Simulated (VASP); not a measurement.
ZrTiN2: single point with PBE

Crystal: ZrTiN2.

```
CELL_PARAMETERS angstrom
3.15874 0.00000 0.00000
0.00000 3.15874 0.00000
0.00000 0.00000 4.45966
ATOMIC_POSITIONS crystal
Zr 0.00000 0.00000 0.00000
Ti 0.50000 0.50000 0.50000
N 0.50000 0.50000 0.00000
N 0.00000 0.00000 0.50000
```

The cell comes from a database or a generator and needn't be the stable form of this composition.

```yaml
Program: VASP 6.6.1
Task: single point
Functional: PBE
Potentials_or_basis: VASP PAW PBE potentials, release 64 (Zr_sv, Ti_sv, N)
Cutoff: 900 eV
k_mesh: 7 × 7 × 5
Occupations: gaussian, width 0.02 eV
Spin: no spin polarisation
Further_INCAR_settings: ADDGRID = False; ALGO = Normal; EDIFF = 1e-08
```

```yaml
Pressure: -2.3 GPa
Band_gap_on_the_k_mesh: none (metal or under the smearing width)
```

Stress tensor (GPa, compression positive):
```
-1.37  0.00  0.00
 0.00 -1.37  0.00
 0.00  0.00 -4.27
```

Levels at points of the mesh, in eV from the Fermi level:
```tsv
k point	band 14	band 15	band 16	band 17	band 18	band 19	band 20	band 21
(0.00, 0.00, 0.00)	-3.16	-2.38	-2.38	-2.32	-0.56	-0.56	-0.51	0.58
```

Wall time 35 s on 1 thread of Intel(R) Xeon(R) 6975P-C (Granite Rapids), on a shared host, peak memory 0.25 GiB.
